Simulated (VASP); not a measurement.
# CaS (Oldhamite) (Fm-3m): thermal expansion

Wanted: volume, bulk modulus and heat capacity of CaS (Oldhamite) against temperature. The start is a cell from a database of measured crystal structures.

Program: VASP 6.6.1. Level of theory: PBEsol; plane waves and PAW (Ca_sv, S). Results are calculated unless marked as measured.

The database entry behind the starting cell differs from later determinations by our own check (0.1 to 0.3 % short, probably kX units), so it need not match the best structure at ambient conditions.

### 1. The structure

It takes space group Fm-3m (No. 225, cubic). The conventional cell has a = 5.686 Å, b = 5.686 Å, c = 5.686 Å, α = 90.00°, β = 90.00°, γ = 90.00°. Nearest to Ca lie 6 S at 2.84 Å. Nearest to S lie 6 Ca at 2.84 Å. Farther neighbours and most contacts between anions are not listed.

As a file:

```xyz
2
Lattice="0.0000 2.8430 2.8430 2.8430 0.0000 2.8430 2.8430 2.8430 0.0000" Properties=species:S:1:pos:R:3 pbc="T T T"
Ca    0.0000    0.0000    0.0000
S     2.8430    2.8430    2.8430
```

### 2. Relaxation

The series of volumes is laid round the static minimum, so the cell is relaxed first.

INCAR reads:

```
SYSTEM = CaS
PREC = Accurate
ENCUT = 400
EDIFF = 1E-07
NELM = 100
ISMEAR = 0
SIGMA = 0.05
LREAL = .FALSE.
ALGO = Normal
GGA = PS
NBANDS = 14
LORBIT = 11
LWAVE = .FALSE.
LCHARG = .FALSE.
KPAR = 12
IBRION = 2
NSW = 50
ISIF = 3
EDIFFG = -0.003
```

POSCAR reads:

```
CaS
1.0
    0.0000000000      2.8430000000      2.8430000000
    2.8430000000      0.0000000000      2.8430000000
    2.8430000000      2.8430000000      0.0000000000
Ca S
1 1
Direct
    0.0000000000      0.0000000000      0.0000000000
    0.5000000000      0.5000000000      0.5000000000
```

KPOINTS reads:

```
Automatic mesh
0
Gamma
10 10 10
0 0 0
```

PAW data sets: Ca_sv and S (PBE family, release 64).

Launch:

```bash
mpirun -np 12 vasp_std
```

Output:

```text
[banner, memory and clock lines left out]
running   12 mpi-ranks, on    1 nodes
 distrk:  each k-point on    1 cores,   12 groups
 distr:  one band on    1 cores,    1 groups

 POSCAR found type information on POSCAR CaS
 POSCAR found :  2 types and       2 ions
|                                                                             |
|           W    W    AA    RRRRR   N    N  II  N    N   GGGG   !!!           |
|           W    W   A  A   R    R  NN   N  II  NN   N  G    G  !!!           |
|           W    W  A    A  R    R  N N  N  II  N N  N  G       !!!           |
|           W WW W  AAAAAA  RRRRR   N  N N  II  N  N N  G  GGG   !            |
|           WW  WW  A    A  R   R   N   NN  II  N   NN  G    G                |
|           W    W  A    A  R    R  N    N  II  N    N   GGGG   !!!           |
|                                                                             |
|     For optimal performance we recommend to set                             |
|       NCORE = 2 up to number-of-cores-per-socket                            |
|     NCORE specifies how many cores store one orbital (NPAR=cpu/NCORE).      |
|     This setting can greatly improve the performance of VASP for DFT.       |
|     The default, NCORE=1 might be grossly inefficient on modern             |
|     multi-core architectures or massively parallel machines. Do your        |
|     Unfortunately you need to use the default for GW and RPA                |
|     calculations (for HF NCORE is supported but not extensively tested      |
|     yet).                                                                   |
|                                                                             |

|                                                                             |
|               ----> ADVICE to this user running VASP <----                  |
|                                                                             |
|     You enforced a specific xc type in the INCAR file but a different       |
|     [... a line on the potential file left out ...]
|     I HOPE YOU KNOW WHAT YOU ARE DOING!                                     |
|                                                                             |

 LDA part: xc-table for (Slater+PW92), standard interpolation
 POSCAR, INCAR and KPOINTS ok, starting setup
 FFT: planning ... GRIDC
 FFT: planning ... GRID_SOFT
 FFT: planning ... GRID
 WAVECAR not read
 entering main loop
       N       E                     dE             d eps       ncg     rms          rms(c)
DAV:   1     0.932600404937E+02    0.93260E+02   -0.66762E+03  1316   0.881E+02
DAV:   2    -0.691684694178E+01   -0.10018E+03   -0.96081E+02  1592   0.239E+02
DAV:   3    -0.109653416305E+02   -0.40485E+01   -0.40167E+01  1780   0.466E+01
DAV:   4    -0.111398103858E+02   -0.17447E+00   -0.17437E+00  1944   0.859E+00
DAV:   5    -0.111414129703E+02   -0.16026E-02   -0.16025E-02  1756   0.856E-01    0.486E+00
DAV:   6    -0.109228310233E+02    0.21858E+00   -0.39309E-01  1562   0.330E+00    0.313E+00
DAV:   7    -0.109090285608E+02    0.13802E-01   -0.93843E-02  1844   0.197E+00    0.145E+00
DAV:   8    -0.109104871366E+02   -0.14586E-02   -0.13009E-02  1550   0.994E-01    0.160E-01
DAV:   9    -0.109103479812E+02    0.13916E-03   -0.89060E-04  1712   0.260E-01    0.747E-02
DAV:  10    -0.109104746998E+02   -0.12672E-03   -0.17735E-04  1844   0.977E-02    0.168E-02
DAV:  11    -0.109104843063E+02   -0.96065E-05   -0.28358E-05  1540   0.543E-02    0.119E-02
DAV:  12    -0.109104842584E+02    0.47831E-07   -0.15931E-06  1874   0.857E-03    0.371E-03
DAV:  13    -0.109104841311E+02    0.12736E-06   -0.24350E-07  1556   0.399E-03    0.978E-04
DAV:  14    -0.109104841070E+02    0.24078E-07   -0.39620E-09   742   0.561E-04
   1 F= -.10910484E+02 E0= -.10910484E+02  d E =-.109105E+02
 curvature:   0.00 expect dE= 0.000E+00 dE for cont linesearch  0.000E+00
 trial: gam= 0.00000 g(F)=  0.150E-59 g(S)=  0.123E-01 ort = 0.000E+00 (trialstep = 0.100E+01)
 search vector abs. value=  0.123E-01
 bond charge predicted
       N       E                     dE             d eps       ncg     rms          rms(c)
DAV:   1    -0.109949363722E+02   -0.84452E-01   -0.21216E+00  1634   0.138E+01    0.192E+00
DAV:   2    -0.109319727706E+02    0.62964E-01   -0.15544E-01  1534   0.357E+00    0.842E-01
DAV:   3    -0.109139203840E+02    0.18052E-01   -0.77704E-02  2292   0.224E+00    0.406E-01
DAV:   4    -0.109146543588E+02   -0.73397E-03   -0.17141E-03  1568   0.421E-01    0.218E-01
DAV:   5    -0.109153877350E+02   -0.73338E-03   -0.19774E-03  2102   0.135E-01    0.392E-02
DAV:   6    -0.109153821353E+02    0.55997E-05   -0.30749E-05  1466   0.384E-02    0.305E-02
DAV:   7    -0.109153721356E+02    0.99997E-05   -0.14764E-05  2080   0.223E-02    0.639E-03
DAV:   8    -0.109153734720E+02   -0.13364E-05   -0.87627E-07  1982   0.783E-03    0.586E-03
DAV:   9    -0.109153730791E+02    0.39294E-06   -0.76222E-08  1014   0.332E-03    0.338E-03
DAV:  10    -0.109153726504E+02    0.42866E-06   -0.99617E-08   922   0.381E-03    0.329E-04
DAV:  11    -0.109153726066E+02    0.43753E-07   -0.19989E-08   700   0.148E-03
   2 F= -.10915373E+02 E0= -.10915373E+02  d E =-.488850E-02
 trial-energy change:   -0.004888  1 .order   -0.004781   -0.012320    0.002757
 step:   0.8233(harm=  0.8171)  dis= 0.00000  next Energy=   -10.915616 (dE=-0.513E-02)
 bond charge predicted
       N       E                     dE             d eps       ncg     rms          rms(c)
DAV:   1    -0.109180761355E+02   -0.27035E-02   -0.66547E-02  1658   0.249E+00    0.328E-01
DAV:   2    -0.109161705684E+02    0.19056E-02   -0.49154E-03  1610   0.622E-01    0.151E-01
DAV:   3    -0.109155896533E+02    0.58092E-03   -0.25830E-03  2294   0.409E-01    0.693E-02
DAV:   4    -0.109156060961E+02   -0.16443E-04   -0.65276E-05  1550   0.815E-02    0.374E-02
DAV:   5    -0.109156201684E+02   -0.14072E-04   -0.53099E-05  2124   0.235E-02    0.660E-03
DAV:   6    -0.109156200813E+02    0.87104E-07   -0.10403E-06  1418   0.659E-03    0.487E-03
DAV:   7    -0.109156195657E+02    0.51559E-06   -0.53835E-07  2094   0.341E-03    0.206E-03
DAV:   8    -0.109156191887E+02    0.37704E-06   -0.31048E-08   856   0.156E-03    0.113E-03
DAV:   9    -0.109156192571E+02   -0.68418E-07   -0.14289E-08   706   0.876E-04
   3 F= -.10915619E+02 E0= -.10915619E+02  d E =-.513515E-02
 curvature:  -0.41 expect dE=-0.176E-07 dE for cont linesearch -0.176E-07
 trial: gam= 0.00000 g(F)=  0.116E-61 g(S)=  0.432E-07 ort =-0.231E-04 (trialstep = 0.965E+00)
 search vector abs. value=  0.433E-07
 reached required accuracy - stopping structural energy minimisation
```

Run time: 7.6 s. Hardware: 12 MPI ranks of Intel Xeon 6975P-C (Granite Rapids), shared host; peak memory 2.2 GiB.

Lines that name or quote the potential files are left out of all logs, and their timing lines are given in words.

Parts of OUTCAR (step 2):

```text
ion  position               nearest neighbor table
   1  0.000  0.000  0.000-   2 2.84   2 2.84   2 2.84   2 2.84   2 2.84   2 2.84
   2  0.500  0.500  0.500-   1 2.84   1 2.84   1 2.84   1 2.84   1 2.84   1 2.84

  LATTYP: Found a face centered cubic cell.
 ALAT       =     5.6860000000

 Subroutine GETGRP returns: Found 48 space group operations
 (whereof 48 operations were pure point group operations)

The static configuration has the point symmetry O_h .

 Found     47 irreducible k-points:

   k-points           NKPTS =     47   k-points in BZ     NKDIM =     47   number of bands    NBANDS=     14

   dimension x,y,z NGX =    28 NGY =   28 NGZ =   28
   dimension x,y,z NGXF=    56 NGYF=   56 NGZF=   56

   ENCUT  =  400.0 eV  29.40 Ry    5.42 a.u.   6.56  6.56  6.56*2*pi/ulx,y,z

   NELECT =      16.0000    total number of electrons

 k-points in reciprocal lattice and weights: Automatic mesh
   0.00000000  0.00000000  0.00000000       0.001
   0.10000000  0.00000000  0.00000000       0.008
   0.20000000  0.00000000  0.00000000       0.008
   0.30000000  0.00000000  0.00000000       0.008
   0.40000000  0.00000000  0.00000000       0.008
   0.50000000  0.00000000  0.00000000       0.004
   0.10000000  0.10000000  0.00000000       0.006
   0.20000000  0.10000000  0.00000000       0.024
   0.30000000  0.10000000  0.00000000       0.024
[...]
-0.30000000  0.40000000  0.20000000       0.024
  -0.30000000  0.50000000  0.20000000       0.012

 average (electrostatic) potential at core
       1 -44.8089       2 -86.7165

 E-fermi :   3.1465

 k-point     1 :       0.0000    0.0000    0.0000
  band No.  band energies     occupation
    ...
      4     -17.0996      2.00000
      5      -8.5682      2.00000
      6       2.8621      2.00000
      7       2.8621      2.00000
      8       2.8621      2.00000
      9       6.9386      0.00000
     10       6.9386      0.00000
     11       6.9386      0.00000
     12       7.0143      0.00000
     13       7.5944      0.00000
    ...

 k-point     2 :       0.1000    0.0000    0.0000
  band No.  band energies     occupation
    ...
      4     -17.1010      2.00000
      5      -8.4911      2.00000
      6       2.3824      2.00000
      7       2.6978      2.00000
      8       2.6978      2.00000
      9       6.9380      0.00000
     10       7.0979      0.00000
     11       7.0979      0.00000
     12       7.5513      0.00000
     13       7.8774      0.00000
    ...

 k-point     3 :       0.2000    0.0000    0.0000
  band No.  band energies     occupation
    ...
      4     -17.1049      2.00000
      5      -8.2823      2.00000
      6       1.4221      2.00000
      7       2.3331      2.00000
      8       2.3331      2.00000
      9       6.9782      0.00000
     10       7.5123      0.00000
     11       7.5123      0.00000
     12       8.6293      0.00000
     13       8.6293      0.00000
    ...

  Total        0.0007728      0.0007728      0.0007728      0.0000000      0.0000000     -0.0000000
  in kB        0.0276134      0.0276134      0.0276134      0.0000000      0.0000000     -0.0000000
  external PRESSURE =       0.0276134 kB  Pullay stress =       0.0000000 kB

  energy-cutoff  :      400.00
  volume of cell :       44.84
      direct lattice vectors                 reciprocal lattice vectors
    -0.000000000  2.819703311  2.819703311    -0.177323621  0.177323621  0.177323621
     2.819703311  0.000000000  2.819703311     0.177323621 -0.177323621  0.177323621
     2.819703311  2.819703311  0.000000000     0.177323621  0.177323621 -0.177323621

 POSITION                                       TOTAL-FORCE (eV/Angst)
 -----------------------------------------------------------------------------------
      0.00000      0.00000      0.00000        -0.000000     -0.000000     -0.000000
      2.81970      2.81970      2.81970         0.000000      0.000000      0.000000
 -----------------------------------------------------------------------------------
    total drift:                                0.000000      0.000000      0.000000

  FREE ENERGIE OF THE ION-ELECTRON SYSTEM (eV)
  ---------------------------------------------------
  free  energy   TOTEN  =       -10.9156192571 eV

  energy  without entropy=      -10.9156192571  energy(sigma->0) =      -10.91561926

 reached required accuracy - stopping structural energy minimisation

 total charge
# of ion       s       p       d       tot
------------------------------------------
    1        2.034   5.857   0.257   8.149
    2        1.309   2.458   0.000   3.767
--------------------------------------------------
tot          3.344   8.315   0.257  11.916

[... 3 further parts left out ...]
```

CONTCAR:

```
CaS
   1.00000000000000
    -0.0000000000000000    2.8197033113074528    2.8197033113074528
     2.8197033113074528    0.0000000000000000    2.8197033113074528
     2.8197033113074528    2.8197033113074528    0.0000000000000000
  Ca              S
     1     1
Direct
     0.0000000000000000    0.0000000000000000    0.0000000000000000
     0.5000000000000000    0.5000000000000000    0.5000000000000000
```

The gap is read on the k-mesh alone, so it is an upper bound where the band edges lie off the mesh. The PAW data sets were made with PBE, which is usual practice but a small mismatch for other functionals. The run keeps the 48 symmetry operations of its start, so it cannot find a distortion of lower symmetry.

The steps of the relaxation:

```csv
step,energy less that of the first step (eV),largest force (eV/Å),pressure (GPa),volume (Å³)
1,0.0000,0.0000,-1.44,45.96
2,-0.0049,0.0000,0.33,44.60
3,-0.0051,0.0000,0.00,44.84
```

```csv
"conventional cell, symmetrised",before,after,change
a (Å),5.686,5.639,-0.8 %
b (Å),5.686,5.639,-0.8 %
c (Å),5.686,5.639,-0.8 %
volume (Å³/atom),22.98,22.42,-2.4 %
```

The relaxed structure:

```xyz
2
Lattice="0.0000 2.8197 2.8197 2.8197 0.0000 2.8197 2.8197 2.8197 0.0000" Properties=species:S:1:pos:R:3 pbc="T T T"
Ca    0.0000    0.0000    0.0000
S     2.8197    2.8197    2.8197
```

Numbers from this step:

```yaml
scf_cycles: 34
electrons: 16
bands: 14
irreducible_k_points: 47
symmetry_operations: 48
free_energy_toten: -10.92 eV
fermi_energy: 3.147 eV
pressure: 0.002761 GPa
metallic: no
valence_top_at_k: 0, 0, 0
conduction_bottom_at_k: 0.5, 0.5, 0
least_direct_gap_at_k: 0.5, 0.5, 0
gap_on_the_k_mesh: 2.161 eV
least_direct_gap_on_the_k_mesh: 3.003 eV
```

### 3. Second relaxation

A second run rebuilds the plane-wave basis for the relaxed cell; where the first run showed a metal, it also takes Methfessel-Paxton smearing.

INCAR is that of step 2.

POSCAR reads:

```
CaS
1.0
    0.0000000000      2.8197033113      2.8197033113
    2.8197033113      0.0000000000      2.8197033113
    2.8197033113      2.8197033113      0.0000000000
Ca S
1 1
Direct
    0.0000000000      0.0000000000      0.0000000000
    0.5000000000      0.5000000000      0.5000000000
```

KPOINTS is that of step 2.

Launch:

```bash
mpirun -np 12 vasp_std
```

Output:

```text
[banner, memory and clock lines left out]
running   12 mpi-ranks, on    1 nodes
 distrk:  each k-point on    1 cores,   12 groups
 distr:  one band on    1 cores,    1 groups

 POSCAR found type information on POSCAR CaS
 POSCAR found :  2 types and       2 ions
 [... a notice as in an earlier step ...]

 [... a notice as in an earlier step ...]

 LDA part: xc-table for (Slater+PW92), standard interpolation
 POSCAR, INCAR and KPOINTS ok, starting setup
 FFT: planning ... GRIDC
 FFT: planning ... GRID_SOFT
 FFT: planning ... GRID
 WAVECAR not read
 entering main loop
       N       E                     dE             d eps       ncg     rms          rms(c)
DAV:   1     0.932749953488E+02    0.93275E+02   -0.66614E+03  1324   0.881E+02
DAV:   2    -0.701858367266E+01   -0.10029E+03   -0.95451E+02  1574   0.238E+02
DAV:   3    -0.109549278937E+02   -0.39363E+01   -0.39018E+01  1750   0.458E+01
DAV:   4    -0.111412324519E+02   -0.18630E+00   -0.18619E+00  1924   0.872E+00
DAV:   5    -0.111429358675E+02   -0.17034E-02   -0.17033E-02  1746   0.896E-01    0.489E+00
DAV:   6    -0.109292301706E+02    0.21371E+00   -0.37443E-01  1562   0.325E+00    0.316E+00
DAV:   7    -0.109140542030E+02    0.15176E-01   -0.93237E-02  1832   0.197E+00    0.146E+00
DAV:   8    -0.109152617991E+02   -0.12076E-02   -0.12566E-02  1574   0.992E-01    0.156E-01
DAV:   9    -0.109151296517E+02    0.13215E-03   -0.85187E-04  1706   0.264E-01    0.715E-02
DAV:  10    -0.109152430923E+02   -0.11344E-03   -0.16741E-04  1886   0.959E-02    0.166E-02
DAV:  11    -0.109152532082E+02   -0.10116E-04   -0.27451E-05  1520   0.540E-02    0.116E-02
DAV:  12    -0.109152531486E+02    0.59579E-07   -0.14589E-06  1886   0.825E-03    0.412E-03
DAV:  13    -0.109152530245E+02    0.12412E-06   -0.25811E-07  1514   0.404E-03    0.117E-03
DAV:  14    -0.109152529978E+02    0.26662E-07   -0.42188E-09   766   0.578E-04
   1 F= -.10915253E+02 E0= -.10915253E+02  d E =-.109153E+02
 curvature:   0.00 expect dE= 0.000E+00 dE for cont linesearch  0.000E+00
 trial: gam= 0.00000 g(F)=  0.801E-60 g(S)=  0.153E-06 ort = 0.000E+00 (trialstep = 0.100E+01)
 search vector abs. value=  0.153E-06
 reached required accuracy - stopping structural energy minimisation
```

It took 3.8 s on 12 MPI ranks; peak memory 2 GiB.

From OUTCAR (step 3):

```text
  LATTYP: Found a face centered cubic cell.
 ALAT       =     5.6394066226

The static configuration has the point symmetry O_h .

 Found     47 irreducible k-points:

   ENCUT  =  400.0 eV  29.40 Ry    5.42 a.u.   6.50  6.50  6.50*2*pi/ulx,y,z

   NELECT =      16.0000    total number of electrons

 E-fermi :   3.1469

 k-point     2 :       0.1000    0.0000    0.0000
  band No.  band energies     occupation
    ...
      4     -17.1010      2.00000
      5      -8.4910      2.00000
      6       2.3825      2.00000
      7       2.6979      2.00000
      8       2.6979      2.00000
      9       6.9382      0.00000
     10       7.0980      0.00000
     11       7.0980      0.00000
     12       7.5513      0.00000
     13       7.8777      0.00000
    ...

 k-point     3 :       0.2000    0.0000    0.0000
  band No.  band energies     occupation
    ...
      4     -17.1049      2.00000
      5      -8.2822      2.00000
      6       1.4222      2.00000
      7       2.3332      2.00000
      8       2.3332      2.00000
      9       6.9783      0.00000
     10       7.5124      0.00000
     11       7.5124      0.00000
     12       8.6295      0.00000
     13       8.6295      0.00000
    ...

  Total        0.0014517      0.0014517      0.0014517      0.0000000      0.0000000     -0.0000000
  in kB        0.0518748      0.0518748      0.0518748      0.0000000      0.0000000     -0.0000000
  external PRESSURE =       0.0518748 kB  Pullay stress =       0.0000000 kB

  energy-cutoff  :      400.00
  volume of cell :       44.84
      direct lattice vectors                 reciprocal lattice vectors
     0.000000000  2.819703311  2.819703311    -0.177323621  0.177323621  0.177323621
     2.819703311  0.000000000  2.819703311     0.177323621 -0.177323621  0.177323621
     2.819703311  2.819703311  0.000000000     0.177323621  0.177323621 -0.177323621

 POSITION                                       TOTAL-FORCE (eV/Angst)
 -----------------------------------------------------------------------------------
      0.00000      0.00000      0.00000         0.000000     -0.000000      0.000000
      2.81970      2.81970      2.81970        -0.000000      0.000000     -0.000000
 -----------------------------------------------------------------------------------
    total drift:                                0.000000      0.000000      0.000000

  FREE ENERGIE OF THE ION-ELECTRON SYSTEM (eV)
  ---------------------------------------------------
  free  energy   TOTEN  =       -10.9152529978 eV

  energy  without entropy=      -10.9152529978  energy(sigma->0) =      -10.91525300

 total charge
# of ion       s       p       d       tot
------------------------------------------
    1        2.034   5.857   0.257   8.149
    2        1.309   2.457   0.000   3.767
--------------------------------------------------
tot          3.344   8.315   0.257  11.916

[... 6 parts as in an earlier step ...]

[... 5 further parts left out ...]
```

CONTCAR:

```
CaS
   1.00000000000000
     0.0000000000000000    2.8197033113000001    2.8197033113000001
     2.8197033113000001    0.0000000000000000    2.8197033113000001
     2.8197033113000001    2.8197033113000001    0.0000000000000000
  Ca              S
     1     1
Direct
     0.0000000000000000    0.0000000000000000    0.0000000000000000
     0.5000000000000000    0.5000000000000000    0.5000000000000000
```

Little changed from the start: no atom moved by 0.005 Å and no cell edge by 0.1 %.

This step gave:

```yaml
scf_cycles: 14
pressure: 0.005187 GPa
```

(Continued in part 2 of 5.)

[Lines on the potential files, build, host, timing and source positions are cut from VASP's logs without a mark.]

[Logs are printed without paths, hosts, clocks, repeated set-up lines and the standing remarks that a program may print on its own settings, such as how far it seeks lower states.]

[Hosts, paths, dates, database ids (printed as entryN), source tags and the programs' standing remarks are cut or masked in the printed files.]

[In band tables of VASP the shares of atoms and orbitals are scaled to a sum of 1 inside the atoms' spheres.]
